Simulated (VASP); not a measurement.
# Absorption of AlAs from time-dependent hybrids

Wanted: excitation energies of AlAs by functional. The cell is of the zinc-blende type, one of the forms listed for this formula. The start is a cell from a database of measured crystal structures.

Method: LDA; plane waves and PAW (As, Al), in the first sound run; inputs show where later runs differ, in VASP 6.6.1.

## Step 1: Starting point

It takes space group F-43m (No. 216, cubic). Conventional cell: a = 5.661 Å, b = 5.661 Å, c = 5.661 Å, α = 90.00°, β = 90.00°, γ = 90.00°. Nearest to As lie 4 Al at 2.45 Å. Al has 4 As at 2.45 Å nearest. Farther neighbours are not listed.

As a file:

```
As Al
1.0
     0.00000    2.83040    2.83040
     2.83040    0.00000    2.83040
     2.83040    2.83040    0.00000
As Al
1 1
Direct
  0.75000 0.75000 0.75000
  0.00000 0.00000 0.00000
```

## Step 2: Ground state at LDA

Many-body steps start from the orbitals of a self-consistent run, here LDA. A small SIGMA keeps every occupation at zero or full.

INCAR

```
SYSTEM = AlAs
PREC = Accurate
ENCUT = 300
EDIFF = 1E-08
NELM = 100
ISMEAR = 0
SIGMA = 0.01
LREAL = .FALSE.
ALGO = Normal
GGA = CA
NBANDS = 10
LORBIT = 11
LWAVE = .TRUE.
LCHARG = .FALSE.
KPAR = 4
```

POSCAR

```
AlAs
1.0
    0.0000000000      2.8304000000      2.8304000000
    2.8304000000      0.0000000000      2.8304000000
    2.8304000000      2.8304000000      0.0000000000
As Al
1 1
Direct
    0.7500000000      0.7500000000      0.7500000000
    0.0000000000      0.0000000000      0.0000000000
```

KPOINTS

```
Automatic mesh
0
Gamma
5 5 5
0 0 0
```

Potentials, in the order of the species: As and Al (PBE family, release 64).

Launch:

```
$ mpirun -np 4 vasp_std
```

Output:

```text
[banner, memory and clock lines left out]
running    4 mpi-ranks, on    1 nodes
 distrk:  each k-point on    1 cores,    4 groups
 distr:  one band on    1 cores,    1 groups

 POSCAR found type information on POSCAR AsAl
 POSCAR found :  2 types and       2 ions
|                                                                             |
|               ----> ADVICE to this user running VASP <----                  |
|                                                                             |
|     You enforced a specific xc type in the INCAR file but a different       |
|     [... a line on the potential file left out ...]
|     I HOPE YOU KNOW WHAT YOU ARE DOING!                                     |
|                                                                             |

 LDA part: xc-table for (Slater(with rela. corr.)+CA(PZ))
 , standard interpolation
 POSCAR, INCAR and KPOINTS ok, starting setup
 FFT: planning ... GRIDC
 FFT: planning ... GRID_SOFT
 FFT: planning ... GRID
 WAVECAR not read
 entering main loop
       N       E                     dE             d eps       ncg     rms          rms(c)
DAV:   1     0.660576222961E+01    0.66058E+01   -0.22615E+03   208   0.379E+02
DAV:   2    -0.102620485042E+02   -0.16868E+02   -0.16073E+02   270   0.720E+01
DAV:   3    -0.108054697267E+02   -0.54342E+00   -0.54289E+00   244   0.138E+01
DAV:   4    -0.108090735269E+02   -0.36038E-02   -0.36035E-02   234   0.130E+00
DAV:   5    -0.108091245427E+02   -0.51016E-04   -0.51016E-04   238   0.143E-01    0.321E+00
DAV:   6    -0.105302817123E+02    0.27884E+00   -0.47131E-01   206   0.264E+00    0.182E+00
DAV:   7    -0.104695172251E+02    0.60764E-01   -0.20585E-01   234   0.185E+00    0.669E-01
DAV:   8    -0.104658665441E+02    0.36507E-02   -0.13562E-02   214   0.562E-01    0.824E-02
DAV:   9    -0.104658333444E+02    0.33200E-04   -0.68725E-04   220   0.142E-01    0.401E-02
DAV:  10    -0.104658476309E+02   -0.14286E-04   -0.32427E-05   222   0.313E-02    0.101E-02
DAV:  11    -0.104658488720E+02   -0.12411E-05   -0.30000E-06   226   0.902E-03    0.569E-03
DAV:  12    -0.104658485562E+02    0.31580E-06   -0.14813E-06   218   0.492E-03    0.126E-03
DAV:  13    -0.104658485570E+02   -0.75289E-09   -0.45267E-08   226   0.133E-03
   1 F= -.10465849E+02 E0= -.10465849E+02  d E =-.269327E-26
 writing wavefunctions
```

Elapsed: 1 s, on 4 MPI ranks of Intel Xeon 6975P-C (Granite Rapids), shared host; peak memory 0.44 GiB; 1.8 s of CPU time.

The logs omit lines about the potential files and the build; timing stands in the text.

OUTCAR, selected parts (step 2):

```text
ion  position               nearest neighbor table
   1  0.750  0.750  0.750-   2 2.45   2 2.45   2 2.45   2 2.45
   2  0.000  0.000  0.000-   1 2.45   1 2.45   1 2.45   1 2.45

  LATTYP: Found a face centered cubic cell.
 ALAT       =     5.6608000000

 Subroutine GETGRP returns: Found 24 space group operations
 (whereof 24 operations were pure point group operations)

The static configuration has the point symmetry T_d .

 Found     10 irreducible k-points:

   k-points           NKPTS =     10   k-points in BZ     NKDIM =     10   number of bands    NBANDS=     10

   dimension x,y,z NGX =    24 NGY =   24 NGZ =   24
   dimension x,y,z NGXF=    48 NGYF=   48 NGZF=   48

   ENCUT  =  300.0 eV  22.05 Ry    4.70 a.u.   5.65  5.65  5.65*2*pi/ulx,y,z

   NELECT =       8.0000    total number of electrons

 k-points in reciprocal lattice and weights: Automatic mesh
   0.00000000  0.00000000  0.00000000       0.008
   0.20000000  0.00000000  0.00000000       0.064
   0.40000000  0.00000000  0.00000000       0.064
   0.20000000  0.20000000  0.00000000       0.048
   0.40000000  0.20000000  0.00000000       0.192
  -0.40000000  0.20000000  0.00000000       0.192
  -0.20000000  0.20000000  0.00000000       0.096
   0.40000000  0.40000000  0.00000000       0.048
  -0.40000000  0.40000000  0.00000000       0.096
  -0.40000000  0.40000000  0.20000000       0.192

 average (electrostatic) potential at core
       1 -49.2799       2 -75.7098

 E-fermi :   3.7585

 k-point     1 :       0.0000    0.0000    0.0000
  band No.  band energies     occupation
      1      -8.2135      2.00000
      2       3.6862      2.00000
      3       3.6862      2.00000
      4       3.6862      2.00000
      5       5.5773      0.00000
      6       7.9213      0.00000
      7       7.9213      0.00000
      8       7.9213      0.00000
      9      12.3012      0.00000
    ...

 k-point     2 :       0.2000    0.0000    0.0000
  band No.  band energies     occupation
      1      -7.8324      2.00000
      2       1.0225      2.00000
      3       3.3336      2.00000
      4       3.3336      2.00000
      5       6.3289      0.00000
      6       8.4610      0.00000
      7       8.4610      0.00000
      8       9.2600      0.00000
      9      11.8472      0.00000
    ...

 k-point     3 :       0.4000    0.0000    0.0000
  band No.  band energies     occupation
      1      -6.9890      2.00000
      2      -1.5097      2.00000
      3       2.9163      2.00000
      4       2.9163      2.00000
      5       5.7892      0.00000
      6       8.3893      0.00000
      7       8.3893      0.00000
      8      11.2682      0.00000
      9      13.5669      0.00000
    ...

  Total       -0.1610914     -0.1610914     -0.1610914      0.0000000      0.0000000      0.0000000
  in kB       -5.6912735     -5.6912735     -5.6912735      0.0000000      0.0000000      0.0000000
  external PRESSURE =      -5.6912735 kB  Pullay stress =       0.0000000 kB

  energy-cutoff  :      300.00
  volume of cell :       45.35
      direct lattice vectors                 reciprocal lattice vectors
     0.000000000  2.830400000  2.830400000    -0.176653477  0.176653477  0.176653477
     2.830400000  0.000000000  2.830400000     0.176653477 -0.176653477  0.176653477
     2.830400000  2.830400000  0.000000000     0.176653477  0.176653477 -0.176653477

 POSITION                                       TOTAL-FORCE (eV/Angst)
 -----------------------------------------------------------------------------------
      4.24560      4.24560      4.24560        -0.000000     -0.000000     -0.000000
      0.00000      0.00000      0.00000         0.000000      0.000000      0.000000
 -----------------------------------------------------------------------------------
    total drift:                               -0.000000     -0.000000     -0.000000

  FREE ENERGIE OF THE ION-ELECTRON SYSTEM (eV)
  ---------------------------------------------------
  free  energy   TOTEN  =       -10.4658485570 eV

  energy  without entropy=      -10.4658485570  energy(sigma->0) =      -10.46584856

 total charge
# of ion       s       p       d       tot
------------------------------------------
    1        1.201   1.694   0.024   2.919
    2        0.398   0.376   0.000   0.774
--------------------------------------------------
tot          1.600   2.070   0.024   3.694

[... 3 further parts left out ...]
```

The gap is read on the k-mesh alone, so it is an upper bound where the band edges lie off the mesh. The PAW data sets were made with PBE, though LDA sets exist; this is a small mismatch.

A gap read on the k-mesh alone can miss the band edges.

This step gave:

| Item | Value |
| --- | --- |
| free energy (TOTEN) | -10.47 eV |
| Fermi energy | 3.759 eV |
| pressure | -0.5691 GPa |
| gap on the k-mesh | 1.534 eV |
| least direct gap on the k-mesh | 1.891 eV |

## Step 3: Empty bands, functional LDA

ALGO = Exact diagonalises the converged Hamiltonian in one step, and LOPTICS writes the k-derivatives of the orbitals (WAVEDER), which give the transition dipoles.

INCAR

```
SYSTEM = AlAs
PREC = Accurate
ENCUT = 300
ISMEAR = 0
SIGMA = 0.01
LREAL = .FALSE.
GGA = CA
NBANDS = 20
ALGO = Exact
NELM = 1
LWAVE = .TRUE.
LCHARG = .FALSE.
LOPTICS = .TRUE.
NEDOS = 1000
CSHIFT = 0.1
```

POSCAR is that of step 2.

KPOINTS is that of step 2.

Launch:

```
$ mpirun -np 4 vasp_std
```

Output:

```text
[banner, memory and clock lines left out]
running    4 mpi-ranks, on    1 nodes
 distrk:  each k-point on    4 cores,    1 groups
 distr:  one band on    1 cores,    4 groups

 POSCAR found type information on POSCAR AsAl
 POSCAR found :  2 types and       2 ions
 [... a notice as in an earlier step ...]

 LDA part: xc-table for (Slater(with rela. corr.)+CA(PZ))
 , standard interpolation
 found WAVECAR, reading the header
  number of bands has changed, file:    10 present:    20
  trying to continue reading WAVECAR, but it might fail
 POSCAR, INCAR and KPOINTS ok, starting setup
 FFT: planning ... GRIDC
 FFT: planning ... GRID_SOFT
 FFT: planning ... GRID
 reading WAVECAR
 random initialization beyond band           10
 the WAVECAR file was read successfully
 initial charge from wavefunction
 entering main loop
       N       E                     dE             d eps       ncg     rms          rms(c)
DIA:   1    -0.104658485574E+02   -0.10466E+02    0.00000E+00     0   0.000E+00
   1 F= -.10465849E+02 E0= -.10465849E+02  d E =-.255325E-15
 writing wavefunctions
 optical routines
 imaginary and real dielectric function
 recalculating local potential from charge density
 direction            1
 direction            2
 direction            3
```

It took 1.6 s on 4 MPI ranks; peak memory 0.45 GiB.

Parts of OUTCAR (step 3):

```text
The static configuration has the point symmetry T_d .

 Found     10 irreducible k-points:

   k-points           NKPTS =     10   k-points in BZ     NKDIM =     10   number of bands    NBANDS=     20

   NELECT =       8.0000    total number of electrons

 E-fermi :   3.7381

 k-point     1 :       0.0000    0.0000    0.0000
  band No.  band energies     occupation
      1      -8.2135      2.00000
      2       3.6861      2.00000
      3       3.6861      2.00000
      4       3.6861      2.00000
      5       5.5772      0.00000
      6       7.9213      0.00000
      7       7.9213      0.00000
      8       7.9213      0.00000
      9      12.3012      0.00000
    ...

 k-point     2 :       0.2000    0.0000    0.0000
  band No.  band energies     occupation
      1      -7.8325      2.00000
      2       1.0224      2.00000
      3       3.3335      2.00000
      4       3.3335      2.00000
      5       6.3288      0.00000
      6       8.4610      0.00000
      7       8.4610      0.00000
      8       9.2599      0.00000
      9      11.8471      0.00000
    ...

  Total       -0.1602977     -0.1602977     -0.1602977     -0.0000000      0.0000000     -0.0000000
  in kB       -5.6632335     -5.6632335     -5.6632335     -0.0000000      0.0000000     -0.0000000
  external PRESSURE =      -5.6632335 kB  Pullay stress =       0.0000000 kB

 POSITION                                       TOTAL-FORCE (eV/Angst)
 -----------------------------------------------------------------------------------
      4.24560      4.24560      4.24560         0.000000      0.000000      0.000000
      0.00000      0.00000      0.00000        -0.000000     -0.000000     -0.000000
 -----------------------------------------------------------------------------------
    total drift:                               -0.000000     -0.000000     -0.000000

  FREE ENERGIE OF THE ION-ELECTRON SYSTEM (eV)
  ---------------------------------------------------
  free  energy   TOTEN  =       -10.4658485574 eV

  energy  without entropy=      -10.4658485574  energy(sigma->0) =      -10.46584856

 plasma frequency squared (from intraband transitions) (eV^2)
  --------------------------------------------------------------------------------------
       0.000       0.000       0.000
       0.000       0.000       0.000
      -0.000      -0.000       0.000

[... 7 parts as in an earlier step ...]

[... 5 further parts left out ...]
```

WAVECAR now holds 20 bands for 8 electrons. Its independent-particle dielectric tensor has xx, yy, zz = 14.0, 14.0, 14.0 on this mesh, which isn't tested for convergence in mesh or bands and lacks local fields.

## Step 4: Casida equation on LDA

This step: time-dependent LDA, Casida form; plane waves and PAW (As, Al) (VASP 6.6.1).

The Casida equation, in the Tamm-Dancoff approximation (ANTIRES = 0), couples the pairs by a local exchange-correlation kernel; a semilocal kernel is short-ranged. On this coarse mesh the spectra break into peaks of single stars of k points, and those at the smallest gap weigh too much.

INCAR

```
SYSTEM = AlAs
PREC = Accurate
ENCUT = 300
ISMEAR = 0
SIGMA = 0.01
LREAL = .FALSE.
GGA = CA
NBANDS = 20
ALGO = TDHF
NBANDSO = 4
NBANDSV = 4
OMEGAMAX = 25
NEDOS = 1000
CSHIFT = 0.1
PRECFOCK = Fast
LWAVE = .FALSE.
LCHARG = .FALSE.
ANTIRES = 0
LFXC = .TRUE.
LADDER = .FALSE.
```

POSCAR is that of step 3.

KPOINTS is that of step 3.

Launch:

```
$ mpirun -np 4 vasp_std
```

Output:

```text
[banner, memory and clock lines left out]
running    4 mpi-ranks, on    1 nodes
 distrk:  each k-point on    4 cores,    1 groups
 distr:  one band on    1 cores,    4 groups

 POSCAR found type information on POSCAR AsAl
 POSCAR found :  2 types and       2 ions
|                                                                             |
|               ----> ADVICE to this user running VASP <----                  |
|                                                                             |
|     You enforced a specific xc type in the INCAR file but a different       |
|     [... a line on the potential file left out ...]
|     I HOPE YOU KNOW WHAT YOU ARE DOING!                                     |
|                                                                             |

|                                                                             |
|           W    W    AA    RRRRR   N    N  II  N    N   GGGG   !!!           |
|           W    W   A  A   R    R  NN   N  II  NN   N  G    G  !!!           |
|           W    W  A    A  R    R  N N  N  II  N N  N  G       !!!           |
|           W WW W  AAAAAA  RRRRR   N  N N  II  N  N N  G  GGG   !            |
|           WW  WW  A    A  R   R   N   NN  II  N   NN  G    G                |
|           W    W  A    A  R    R  N    N  II  N    N   GGGG   !!!           |
|                                                                             |
|     The default for ENCUTGWSOFT is different in this version of VASP.       |
|     please manually set ENCUTGWSOFT =200 in the INCAR file.                 |
|                                                                             |

 LDA part: xc-table for (Slater(with rela. corr.)+CA(PZ))
 , standard interpolation
 found WAVECAR, reading the header
 POSCAR, INCAR and KPOINTS ok, starting setup
 FFT: planning ... GRIDC
 FFT: planning ... GRID_SOFT
 FFT: planning ... GRID
 reading WAVECAR
 the WAVECAR file was read successfully
 initial charge from wavefunction
 available memory per node:     73.85 GB, setting MAXMEM to     75618

 The Fermi energy was updated, please check that it is located mid-gap
 values below the HOMO (VB) or above the LUMO (CB) will cause erroneous energies
 E-fermi :   4.4530

 the WAVEDER file was read successfully
 responsefunction array rank=     304
 LDA part: xc-table for (Slater(with rela. corr.)+CA(PZ))
 , standard interpolation

 min. memory requirement per mpi rank     52.3 MB, per node    209.3 MB

 Doing            0  frequencies on each core in blocks of            0
 parallelization over k-points
 Using distributed matrix
 Using distributed eigensolver
 allocating two-electron 4 orbital integral table    4    4    4    4
 BSE setting up matrix
 available memory per node:     73.86 GB, setting MAXMEM to     75630
 Calculate matrix elements of the BSE Hamiltonian:
 Workload is divided into blocks of two-electron 4 orbital integrals computed in
  parallel.
 Each block/integral has dimensions  of (   4,   4,   4,   4) orbitals
 Total number of blocks/integrals:                 7875
 Number of spins:                                     1
 Number of kpoints:                                 125
 Spin channel:                                        1
  Number of blocks of unoccupied bands:               1
  Number of blocks of occupied bands:                 1
 Number of rows/columns of blocks:                  125

                                                        Time (sec)
               Integrals                 Ranks       Real         CPU
  [         1 -        500/      7875]     4         0.11        0.00
  [       501 -       1000/      7875]     4         0.21        0.00
  [      1001 -       1500/      7875]     4         0.32        0.00
  [      1501 -       2000/      7875]     4         0.42        0.00
  [      2001 -       2500/      7875]     4         0.53        0.00
  [      2501 -       3000/      7875]     4         0.63        0.00
  [      3001 -       3500/      7875]     4         0.77        0.00
  [      3501 -       4000/      7875]     4         0.92        0.00
  [      4001 -       4500/      7875]     4         1.02        0.00
  [      4501 -       5000/      7875]     4         1.13        0.00
  [      5001 -       5500/      7875]     4         1.23        0.00
  [      5501 -       6000/      7875]     4         1.34        0.00
  [      6001 -       6500/      7875]     4         1.44        0.00
  [      6501 -       7000/      7875]     4         1.55        0.00
  [      7001 -       7500/      7875]     4         1.65        0.00
  [      7501 -       7600/      7875]     4         1.67        0.00
  [      7601 -       7625/      7875]     1         1.69        0.00
  [      7626 -       7725/      7875]     4         1.71        0.00
  [      7726 -       7750/      7875]     1         1.74        0.00
  [      7751 -       7850/      7875]     4         1.76        0.00
  [      7851 -       7870/      7875]     4         1.76        0.00
  [      7871 -       7874/      7875]     4         1.76        0.00
  [      7875 -       7875/      7875]     1         1.76        0.00

 BSE redistributing all elements
 BSE diagonalizing matrix PDSYEVX_ZHEEVX_DESC
 BSE calculating oscillator strength
```

It took 3.8 s on 4 MPI ranks; peak memory 0.69 GiB; 13 s of CPU time.

Parts of OUTCAR (step 4):

```text
The static configuration has the point symmetry T_d .

 Found     10 irreducible k-points:

   k-points           NKPTS =     10   k-points in BZ     NKDIM =    125   number of bands    NBANDS=     20

   NELECT =       8.0000    total number of electrons

 E-fermi :   4.4530

[... 7 parts as in an earlier step ...]
```

This step gave:

```yaml
lowest_excitation: 1.896 eV
```

The imaginary dielectric function, xx has structure finer than the step of the table below, so its rows give means over 0.5 eV, whole bins alone (the curve runs from 0 to 25 eV). Peaks (eV: height): 1.88: 11.5, 3.00: 40.2, 4.18: 67.6.

From 4 filled and 4 empty bands alone, without any pair above OMEGAMAX = 25 eV, so strength is missing wherever others contribute; lines are broadened by CSHIFT, which also makes the tail under the first line. The imaginary dielectric function, xx by photon energy; means over each step:

| photon energy (eV) | imaginary dielectric function, xx |
| --- | --- |
| 0.5 | 0.123 |
| 1.0 | 0.331 |
| 1.5 | 1.41 |
| 2.0 | 5.96 |
| 2.5 | 4.86 |
| 3.0 | 26.2 |
| 3.5 | 9.27 |
| 4.0 | 35.9 |
| 4.5 | 19.4 |
| 5.0 | 8.07 |
| 5.5 | 7.94 |
| 6.0 | 4.33 |
| 6.5 | 2.88 |
| 7.0 | 4.37 |
| 7.5 | 6.55 |
| 8.0 | 5.39 |
| 8.5 | 3.71 |
| 9.0 | 2.26 |
| 9.5 | 0.747 |
| 10.0 | 0.516 |
| 10.5 | 1.11 |
| 11.0 | 0.460 |
| 11.5 | 0.427 |
| 12.0 | 0.325 |
| 12.5 | 0.109 |
| 13.0 | 0.184 |
| 13.5 | 0.276 |
| 14.0 | 0.218 |
| 14.5 | 0.107 |
| 15.0 | 0.118 |
| 15.5 | 0.229 |
| 16.0 | 0.105 |
| 16.5 | 0.177 |
| 17.0 | 0.116 |
| 17.5 | 0.0990 |
| 18.0 | 0.0512 |
| 18.5 | 0.0951 |
| 19.0 | 0.0428 |
| 19.5 | 0.0401 |
| 20.0 | 0.0116 |
| 20.5 | 0.00855 |
| 21.0 | 0.00729 |
| 21.5 | 0.00648 |

The lowest excitation lies at 1.896 eV, +5 meV against the direct gap of these orbitals. Peak heights aren't converged with the mesh, least of all at the onset.

[end of part 1 of 3]

[Lines on the potential files, build, host, timing and source positions are cut from VASP's logs without a mark.]

[Logs are printed without paths, hosts, clocks, repeated set-up lines and the standing remarks that a program may print on its own settings, such as how far it seeks lower states.]

[Hosts, paths, dates, database ids (printed as entryN), source tags and the programs' standing remarks are cut or masked in the printed files.]

[Pressures printed for these runs are not shown converged in the cutoff: they can be off by several GPa and have the wrong sign.]

[In band tables of VASP the shares of atoms and orbitals are scaled to a sum of 1 inside the atoms' spheres.]
